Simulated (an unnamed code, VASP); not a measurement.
**One calculation of Mg3Fe, two programs**

```
CELL_PARAMETERS angstrom
2.93339 0.00000 0.00000
0.00000 4.66957 0.00000
0.00000 0.00000 5.14882
ATOMIC_POSITIONS crystal
Fe 0.00000 0.00000 0.15881
Mg 0.00000 0.50000 0.85784
Mg 0.50000 0.50000 0.32017
Mg 0.50000 0.00000 0.66317
```

The cell comes from a database or a generator and needn't be the stable form of this composition.

Alike in both runs: task relaxation of cell and atoms; functional PBE; k mesh 7 × 5 × 4; occupations fermi-dirac, width 0.05 eV; collinear spin, ferromagnetic start; Hubbard terms Fe d U = 6 eV.

|  | VASP | unnamed code |
| --- | --- | --- |
| version | VASP 6.6.1 | unnamed code |
| potentials or method | VASP PAW PBE potentials, release 64 (Fe, Mg) | unnamed-code PAW |
| plane-wave cutoff (eV) | 600 | 420 |
| valence electrons in the cell | 14 | 46 |

The unnamed code gave:

* gap on the k mesh at the Fermi level, each at its own relaxed structure (eV): none
* net moment per atom (μB): 0.76
* size of the moment on the site where the two differ most (μB): 2.95
* relaxed volume (Å³/atom): 20.47
* relaxed cell length with the largest relative difference (Å): 3.102
* energy change over the relaxation (meV/atom): -80

Q: Which values does VASP return?

A: gap on the k mesh at the Fermi level, each at its own relaxed structure (eV): none; net moment per atom (μB): 0.77; size of the moment on the site where the two differ most (μB): 3.13; relaxed volume (Å³/atom): 20.33; relaxed cell length with the largest relative difference (Å): 3.065; energy change over the relaxation (meV/atom): -70.

Site moments also hang on the region over which each program counts them. The programs project onto different local orbitals, so the same U acts differently. A gap of «none» marks a metal or a gap that the smearing closes. The two sets of potentials don't hold the same shells in valence.

Caveats: the volume moved by over 15 %; the U is typed as a test and isn't derived for this compound; the magnetic or orbital state may not be the lowest (unnamed code); the plane-wave basis is chosen anew once the cell has moved, so the energies of steps on either side of that aren't comparable (unnamed code). The state reached can hang on the start; a lower one may exist.

Time and hardware:

- unnamed code: 110 s of wall time on 2 threads of an Arm Neoverse V1, started by `dft run input.yaml --threads 2 --pin off --max-ram 5632MiB --backend cpu --events-out ev --progress --plain --runs-dir out`.

Each run was timed once on a shared host, so it is rough. The unnamed code's time covers its whole relaxation, of 10 steps. The unnamed code was a development build. These times show the scale of the cost.
